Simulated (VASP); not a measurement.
# TaRu (P4/mmm) in VASP: a series of runs

Runs on TaRu. Level: PBEsol. Tasks: single point.

Everything below comes from runs of VASP 6.6.1. Logs are shortened: lines on timing, memory, paths and dates and some standing lists are left out, and cuts for length are marked.

### Step 1. The cell of the first run

The structure is tetragonal, space group P4/mmm (No. 123). Conventional cell: a = 2.977 Å, b = 2.977 Å, c = 3.336 Å, α = 90.00°, β = 90.00°, γ = 90.00°. Ta (site symmetry 4/mmm) has 8 Ru at 2.69 Å and 6 Ta at 2.98 to 3.34 Å within 3.5 Å. Ru (site symmetry 4/mmm) has 8 Ta at 2.69 Å and 6 Ru at 2.98 to 3.34 Å within 3.5 Å.

### Step 2. Single point, PBEsol, collinear spin, ferromagnetic start

Input file INCAR:

```
SYSTEM = TaRu
PREC = Accurate ; ENCUT = 520
EDIFF = 1E-6 ; ISMEAR = 0
SIGMA = 0.15 ; LREAL = .FALSE.
LASPH = .TRUE. ; NELM = 150
ALGO = Fast ; ISIF = 2
LWAVE = .FALSE. ; LCHARG = .TRUE.
ISPIN = 2 ; MAGMOM = 0 0.45
LORBIT = 11 ; NUPDOWN = 0.45
LMAXMIX = 4 ; GGA = PS
LELF = .TRUE. ; LVHAR = .TRUE.
NBANDS = 24
```

Input file KPOINTS:

```
regular mesh
0
G
  16 16 14
  0 0 0
```

Input file POSCAR:

```
TaRu
1.0
    2.9773975094      0.0000000000      0.0000000000
    0.0000000000      2.9773975094      0.0000000000
    0.0000000000      0.0000000000      3.3356285553
Ta Ru
1 1
Direct
    0.5000000000      0.5000000000      0.5000000000
    0.0000000000      0.0000000000      0.0000000000
```

Potentials or basis: VASP PAW PBE potentials, release 64 (Ta_pv, Ru_pv).

Run with:

```sh
cat potpaw_PBE.64/Ta_pv/POTCAR potpaw_PBE.64/Ru_pv/POTCAR > POTCAR
mpirun -np 1 vasp_std > vasp.out
```

OUTCAR:

```text
SYSTEM = TaRu
   PREC = Accurate
   ENCUT = 520
   EDIFF = 1E-6
   ISMEAR = 0
   LREAL = .FALSE.
   LASPH = .TRUE.
   NELM = 150
   ISIF = 2
   ISPIN = 2
   LORBIT = 11
   NUPDOWN = 0.45
   GGA = PS

 ion  position               nearest neighbor table
   1  0.500  0.500  0.500-   2 2.69   2 2.69   2 2.69   2 2.69   2 2.69   2 2.69   2 2.69   2 2.69

   2  0.000  0.000  0.000-   1 2.69   1 2.69   1 2.69   1 2.69   1 2.69   1 2.69   1 2.69   1 2.69

  LATTYP: Found a simple tetragonal cell.
 ALAT       =     2.9773975094
 C/A-ratio  =     1.1203168353

  Lattice vectors:

 A1 = (   2.9773975094,   0.0000000000,   0.0000000000)
 A2 = (   0.0000000000,   2.9773975094,   0.0000000000)
 A3 = (   0.0000000000,   0.0000000000,   3.3356285553)

Analysis of symmetry for initial positions (statically):
=====================================================================
 Subroutine PRICEL returns:
 Original cell was already a primitive cell.

 Routine SETGRP: Setting up the symmetry group for a
 simple tetragonal supercell.

 Subroutine GETGRP returns: Found 16 space group operations
 (whereof 16 operations were pure point group operations)
 out of a pool of 16 trial point group operations.

The static configuration has the point symmetry D_4h.

Analysis of symmetry for dynamics (positions and initial velocities):
=====================================================================
 Subroutine PRICEL returns:
 Original cell was already a primitive cell.

 Routine SETGRP: Setting up the symmetry group for a
 simple tetragonal supercell.

 Subroutine GETGRP returns: Found 16 space group operations
 (whereof 16 operations were pure point group operations)
 out of a pool of 16 trial point group operations.

The dynamic configuration has the point symmetry D_4h.

Analysis of structural, dynamic, and magnetic symmetry:
=====================================================================
 Subroutine PRICEL returns:
 Original cell was already a primitive cell.

 Routine SETGRP: Setting up the symmetry group for a
 simple tetragonal supercell.

 Subroutine GETGRP returns: Found 16 space group operations
 (whereof 16 operations were pure point group operations)
 out of a pool of 16 trial point group operations.

The overall configuration has the point symmetry D_4h.

 Subroutine INISYM returns: Found 16 space group operations
 (whereof 16 operations are pure point group operations),
 and found     1 'primitive' translations

----------------------------------------------------------------------------------------

                                     Primitive cell

  volume of cell :      29.5700

  direct lattice vectors                    reciprocal lattice vectors
     2.977397509  0.000000000  0.000000000     0.335863786  0.000000000  0.000000000
     0.000000000  2.977397509  0.000000000     0.000000000  0.335863786  0.000000000
     0.000000000  0.000000000  3.335628555     0.000000000  0.000000000  0.299793572

  length of vectors
     2.977397509  2.977397509  3.335628555     0.335863786  0.335863786  0.299793572

  position of ions in fractional coordinates (direct lattice)
     0.500000000  0.500000000  0.500000000
     0.000000000  0.000000000  0.000000000

  ion indices of the primitive-cell ions
   primitive index   ion index
                 1           1
                 2           2

----------------------------------------------------------------------------------------

 KPOINTS: regular mesh

Automatic generation of k-mesh.
 Grid dimensions read from file:
 generate k-points for:   16   16   14

 Generating k-lattice:

  Cartesian coordinates                     Fractional coordinates (reciprocal lattice)
     0.020991487  0.000000000  0.000000000     0.062500000  0.000000000  0.000000000
     0.000000000  0.020991487  0.000000000     0.000000000  0.062500000  0.000000000
     0.000000000  0.000000000  0.021413827     0.000000000  0.000000000  0.071428571

  Length of vectors
     0.020991487  0.020991487  0.021413827

  Shift w.r.t. Gamma in fractional coordinates (k-lattice)
     0.000000000  0.000000000  0.000000000

 Subroutine IBZKPT returns following result:
 ===========================================

 Found    360 irreducible k-points:

 Following reciprocal coordinates:
            Coordinates               Weight
  0.000000  0.000000  0.000000      1.000000
  0.062500  0.000000  0.000000      4.000000
  0.125000  0.000000  0.000000      4.000000
  0.187500  0.000000  0.000000      4.000000
  0.250000  0.000000  0.000000      4.000000
  0.312500  0.000000  0.000000      4.000000
[... 16 lines left out ...]
  0.437500  0.125000  0.000000      8.000000
  0.500000  0.125000  0.000000      4.000000
 [... further k-points ...]
   k-points           NKPTS =    360   k-points in BZ     NKDIM =    360   number of bands    NBANDS=     24
   number of dos      NEDOS =    301   number of ions     NIONS =      2
   total plane-waves  NPLWV =  16128
   dimension x,y,z NGX =    24 NGY =   24 NGZ =   28
   dimension x,y,z NGXF=    48 NGYF=   48 NGZF=   56
   ions per type =               1   1
   NGX,Y,Z   is equivalent  to a cutoff of  13.40, 13.40, 13.96 a.u.
   NGXF,Y,Z  is equivalent  to a cutoff of  26.80, 26.80, 27.91 a.u.
 SYSTEM =  TaRu
   PREC   = accura    normal or accurate (medium, high low for compatibility)
   ISTART =      0    job   : 0-new  1-cont  2-samecut
   ICHARG =      2    charge: 1-file 2-atom 10-const
   ISPIN  =      2    spin polarized calculation?
   LNONCOLLINEAR =      F non collinear calculations
   LSORBIT =      F    spin-orbit coupling
   LASPH  =      T    aspherical Exc in radial PAW
   ENCUT  =  520.0 eV  38.22 Ry    6.18 a.u.   5.54  5.54  6.20*2*pi/ulx,y,z
   NELM   =    150;   NELMIN=  2; NELMDL= -5     # of ELM steps
   EDIFF  = 0.1E-05   stopping-criterion for ELM
   LREAL  =      F    real-space projection
   EDIFFG = 0.1E-04   stopping-criterion for IOM
   NSW    =      0    number of steps for IOM
   IBRION =     -1    ionic relax: 0-MD 1-quasi-New 2-CG
   NFREE  =      0    steps in history (QN), initial steepest desc. (CG)
   ISIF   =      2    stress and relaxation
   ISYM   =      2    0-nonsym 1-usesym 2-fastsym
   POTIM  = 0.5000    time-step for ionic-motion
   TEBEG  =    0.0;   TEEND  =   0.0 temperature during run
   PSTRESS=    0.0 pullay stress
   NELECT =      25.0000    total number of electrons
   NUPDOWN=       0.4500    fix difference up-down
   EMIN   =  10.00;   EMAX   =-10.00  energy-range for DOS
   EFERMI =   0.00;   METHOD = LEGACY
   ISMEAR =     0;   SIGMA  =   0.15  broadening in eV -4-tet -1-fermi 0-gaus
   EFERMI_NEDOS =   21; number of points for ismear=-14 and -15
   IALGO  =     68    algorithm
   IMIX   =      4    mixing-type and parameters
     AMIX     =   0.40;   BMIX     =  1.00
     AMIX_MAG =   1.60;   BMIX_MAG =  1.00
  volume/ion in A,a.u.               =      14.79        99.77
  Fermi-wavevector in a.u.,A,eV,Ry     =   1.548000  2.925297 32.603711  2.396305
  Thomas-Fermi vector in A             =   2.653013
   LORBIT       =     11    0 simple, 1 ext, 2 COOP (PROOUT), +10 PAW based schemes
   GGA     = PS    functional components
   LHFCALC =     F    Hartree Fock is set to
   AEXX    =    0.0000 exact exchange contribution
   IVDW    =     0    specifies the selected vdW correction
   LEPSILON=     F    determine dielectric tensor
   LRPA    =     F    only Hartree local field effects (RPA)
 spin polarized calculation
 RMM-DIIS sequential band-by-band and
 Gauss-broadening in eV      SIGMA  =   0.15
  energy-cutoff  :      520.00
  volume of cell :       29.57
 maximum number of plane-waves:       820
 NGX is ok and might be reduce to    24
   NGX = 11   NGY = 11   NGZ = 13

 number of electron      24.9999996 magnetization       0.4500000

 Free energy of the ion-electron system (eV)
  ---------------------------------------------------
  ext. energy  EPLUGINS =         0.00000000
  ---------------------------------------------------
  free energy    TOTEN  =       -23.21074197 eV

  energy without entropy =      -23.18964031  energy(sigma->0) =      -23.20019114

 E-fermi :   9.8647     XC(G=0): -13.7751

 val. band max:       10.1858354625   @ k =   0.3750   0.0625   0.2857
 cond. band min:       9.8649316525   @ k =   0.3750   0.3125   0.4286
 fundamental gap:     -0.3209038100
 Fermi energy:        10.1864906725

 spin component 1

 k-point     1 :       0.0000    0.0000    0.0000
  band No.  band energies     occupation
      1     -33.0562      1.00000
      2     -32.9419      1.00000
      3     -32.9419      1.00000
      4     -24.6495      1.00000
      5     -24.4720      1.00000
      6     -24.4720      1.00000
[... 16 lines left out ...]
     23      26.3551      0.00000
     24      26.5802      0.00000
[... 598 lines left out ...]
      2     -33.0100      1.00000
      3     -32.9470      1.00000
      4     -25.0711      1.00000
      5     -24.6421      1.00000
      6     -24.5275      1.00000
[... 16 lines left out ...]
     23      26.2446      0.00000
     24      27.2563      0.00000

 [... further k-points ...]

 spin component 2

 k-point     1 :       0.0000    0.0000    0.0000
  band No.  band energies     occupation
      1     -32.8944      1.00000
      2     -32.8070      1.00000
      3     -32.8070      1.00000
      4     -24.5504      1.00000
      5     -24.3661      1.00000
      6     -24.3661      1.00000
[... 16 lines left out ...]
     23      24.5308      0.00000
     24      26.6867      0.00000
[... 598 lines left out ...]
      2     -32.8479      1.00000
      3     -32.8121      1.00000
      4     -24.9601      1.00000
      5     -24.5435      1.00000
      6     -24.4211      1.00000
[... 16 lines left out ...]
     23      26.3964      0.00000
     24      27.3832      0.00000

 [... further k-points ...]

------------------------ aborting loop because EDIFF is reached ----------------------------------------

  FORCE on cell =-STRESS in cart. coord.  units (eV):
  Direction    XX          YY          ZZ          XY          YZ          ZX
  --------------------------------------------------------------------------------------
  -------------------------------------------------------------------------------------
  Total        2.7152850      2.7152850      2.6320587      0.0000000      0.0000000      0.0000000
  in kB      147.1210051    147.1210051    142.6115908      0.0000000      0.0000000      0.0000000
  external PRESSURE =     145.6178670 kB  Pullay stress =       0.0000000 kB

 VOLUME and BASIS-vectors are now :
 -----------------------------------------------------------------------------
  energy-cutoff  :      520.00
  volume of cell :       29.57
      direct lattice vectors                 reciprocal lattice vectors
     2.977397509  0.000000000  0.000000000     0.335863786  0.000000000  0.000000000
     0.000000000  2.977397509  0.000000000     0.000000000  0.335863786  0.000000000
     0.000000000  0.000000000  3.335628555     0.000000000  0.000000000  0.299793572

 POSITION                                       TOTAL-FORCE (eV/Angst)
 -----------------------------------------------------------------------------------
      1.48870      1.48870      1.66781         0.000000      0.000000      0.000000
      0.00000      0.00000      0.00000         0.000000      0.000000      0.000000
 -----------------------------------------------------------------------------------
    total drift:                                0.000000      0.000000     -0.000000

  FREE ENERGIE OF THE ION-ELECTRON SYSTEM (eV)
  ---------------------------------------------------
  free  energy   TOTEN  =       -23.2107419714 eV

  energy  without entropy=      -23.1896403107  energy(sigma->0) =      -23.20019114

 total charge

# of ion       s       p       d       tot
------------------------------------------
    1        0.398   6.241   2.346   8.984
    2        0.426   6.311   6.131  12.869
--------------------------------------------------
tot          0.825  12.552   8.477  21.853

 magnetization (x)

# of ion       s       p       d       tot
------------------------------------------
    1        0.004   0.009   0.163   0.175
    2        0.006   0.016   0.176   0.198
--------------------------------------------------
tot          0.010   0.025   0.339   0.373
```

Wall time 3.2 min (1 thread of Intel Xeon 6975P-C (Granite Rapids), shared host); peak memory 0.47 GiB.

Results:

```yaml
Free_energy: -23.2107 eV
Pressure: 14.6 GPa
Net_moment: 0.45 μB per cell
Site_moments: Ta +0.17; Ru +0.20 μB
Valence_electrons_inside_the_program's_atomic_spheres: Ta 8.98; Ru 12.87
```

Stress tensor (GPa, compression positive):
```
14.71  0.00  0.00
 0.00 14.71  0.00
 0.00  0.00 14.26
```

Caveat: the PAW data sets were made with another functional, which shifts forces and pressure a little; spin-orbit coupling is left out, which moves the levels of the heavy elements; the total moment is fixed, so each spin has its own Fermi level.

### Step 3. Single point, PBEsol, collinear spin, ferromagnetic start

Input file INCAR:

```
SYSTEM = TaRu
ALGO = Normal
EDIFF = 1E-6
ENCUT = 520
GGA = PS
ISIF = 2
ISMEAR = 0
ISPIN = 2
LASPH = .True.
LCHARG = .True.
LELF = .True.
LMAXMIX = 4
LORBIT = 11
LREAL = .False.
LVHAR = .True.
LWAVE = .False.
MAGMOM = 0 1.5
NBANDS = 24
NELM = 150
NUPDOWN = 1.5
PREC = Accurate
SIGMA = 0.15
```

Input file KPOINTS:

```
k-points
0
Gamma
  16 16 14
  0 0 0
```

POSCAR is that of step 2.

Potentials or basis: VASP PAW PBE potentials, release 64 (Ta_pv, Ru_pv).

Run with:

```sh
cat potpaw_PBE.64/Ta_pv/POTCAR potpaw_PBE.64/Ru_pv/POTCAR > POTCAR
mpirun -np 1 vasp_std > vasp.out
```

OUTCAR:

```text
SYSTEM = TaRu
   EDIFF = 1E-6
   ENCUT = 520
   GGA = PS
   ISIF = 2
   ISMEAR = 0
   ISPIN = 2
   LASPH = .True.
   LORBIT = 11
   LREAL = .False.
   NELM = 150
   NUPDOWN = 1.5
   PREC = Accurate

 ion  position               nearest neighbor table
   1  0.500  0.500  0.500-   2 2.69   2 2.69   2 2.69   2 2.69   2 2.69   2 2.69   2 2.69   2 2.69

   2  0.000  0.000  0.000-   1 2.69   1 2.69   1 2.69   1 2.69   1 2.69   1 2.69   1 2.69   1 2.69

  LATTYP: Found a simple tetragonal cell.
 ALAT       =     2.9773975094
 C/A-ratio  =     1.1203168353

  Lattice vectors:

 A1 = (   2.9773975094,   0.0000000000,   0.0000000000)
 A2 = (   0.0000000000,   2.9773975094,   0.0000000000)
 A3 = (   0.0000000000,   0.0000000000,   3.3356285553)

Analysis of symmetry for initial positions (statically):
=====================================================================
 Subroutine PRICEL returns:
 Original cell was already a primitive cell.

 Routine SETGRP: Setting up the symmetry group for a
 simple tetragonal supercell.

[... 848 lines left out ...]
      5     -24.1087      1.00000
      6     -24.1087      1.00000
[... 637 lines left out ...]
     23      26.6054      0.00000
     24      27.5405      0.00000

 [... further k-points ...]

------------------------ aborting loop because EDIFF is reached ----------------------------------------

  FORCE on cell =-STRESS in cart. coord.  units (eV):
  Direction    XX          YY          ZZ          XY          YZ          ZX
  --------------------------------------------------------------------------------------
  -------------------------------------------------------------------------------------
  Total        3.0550372      3.0550372      3.7100785      0.0000000      0.0000000      0.0000000
  in kB      165.5296385    165.5296385    201.0214282      0.0000000      0.0000000      0.0000000
  external PRESSURE =     177.3602351 kB  Pullay stress =       0.0000000 kB

 VOLUME and BASIS-vectors are now :
 -----------------------------------------------------------------------------
  energy-cutoff  :      520.00
  volume of cell :       29.57
      direct lattice vectors                 reciprocal lattice vectors
     2.977397509  0.000000000  0.000000000     0.335863786  0.000000000  0.000000000
     0.000000000  2.977397509  0.000000000     0.000000000  0.335863786  0.000000000
     0.000000000  0.000000000  3.335628555     0.000000000  0.000000000  0.299793572

 POSITION                                       TOTAL-FORCE (eV/Angst)
 -----------------------------------------------------------------------------------
      1.48870      1.48870      1.66781         0.000000      0.000000      0.000000
      0.00000      0.00000      0.00000         0.000000      0.000000      0.000000
 -----------------------------------------------------------------------------------
    total drift:                                0.000000      0.000000     -0.000000

  FREE ENERGIE OF THE ION-ELECTRON SYSTEM (eV)
  ---------------------------------------------------
  free  energy   TOTEN  =       -22.7223013691 eV

  energy  without entropy=      -22.7038460251  energy(sigma->0) =      -22.71307370

 total charge

# of ion       s       p       d       tot
------------------------------------------
    1        0.395   6.228   2.390   9.013
    2        0.423   6.305   6.138  12.866
--------------------------------------------------
tot          0.818  12.533   8.527  21.879

 magnetization (x)

# of ion       s       p       d       tot
------------------------------------------
    1        0.011   0.034   0.480   0.526
    2        0.021   0.057   0.632   0.709
--------------------------------------------------
tot          0.032   0.091   1.112   1.235
```

OSZICAR:

```text
N       E                     dE             d eps       ncg     rms          rms(c)
DAV:   1     0.234559025872E+03    0.23456E+03   -0.13484E+04 34576   0.109E+03
DAV:   2    -0.178720964773E+02   -0.25243E+03   -0.24403E+03 39480   0.356E+02
DAV:   3    -0.237065386622E+02   -0.58344E+01   -0.58048E+01 43016   0.562E+01
DAV:   4    -0.237291886687E+02   -0.22650E-01   -0.22645E-01 37784   0.380E+00
DAV:   5    -0.237293352925E+02   -0.14662E-03   -0.14662E-03 40672   0.288E-01    0.220E+01
DAV:   6    -0.230395264792E+02    0.68981E+00   -0.27060E+00 40432   0.110E+01    0.941E+00
DAV:   7    -0.229428089976E+02    0.96717E-01   -0.25750E+00 40112   0.829E+00    0.679E+00
DAV:   8    -0.227233134449E+02    0.21950E+00   -0.97651E-01 37672   0.557E+00    0.111E+00
DAV:   9    -0.227234537341E+02   -0.14029E-03   -0.10350E-02 39232   0.700E-01    0.545E-01
DAV:  10    -0.227223668561E+02    0.10869E-02   -0.62098E-04 39304   0.190E-01    0.142E-01
DAV:  11    -0.227222846082E+02    0.82248E-04   -0.31850E-04 38872   0.147E-01    0.436E-02
DAV:  12    -0.227223005348E+02   -0.15927E-04   -0.19871E-05 39504   0.346E-02    0.178E-02
DAV:  13    -0.227223013691E+02   -0.83433E-06   -0.23033E-06 25912   0.843E-03
   1 F= -.22722301E+02 E0= -.22713074E+02  d E =-.184553E-01  mag=     1.5000
```

It took 3 min on 1 thread of Intel Xeon Platinum 8488C (Sapphire Rapids), shared host; peak memory 0.46 GiB.

Results:

```yaml
Free_energy: -22.7223 eV
Pressure: 17.7 GPa
Net_moment: 1.50 μB per cell
Site_moments: Ta +0.53; Ru +0.71 μB
Valence_electrons_inside_the_program's_atomic_spheres: Ta 9.01; Ru 12.87
```

Caveat: the PAW data sets were made with another functional, which shifts forces and pressure a little; spin-orbit coupling is left out, which moves the levels of the heavy elements; the total moment is fixed, so each spin has its own Fermi level.
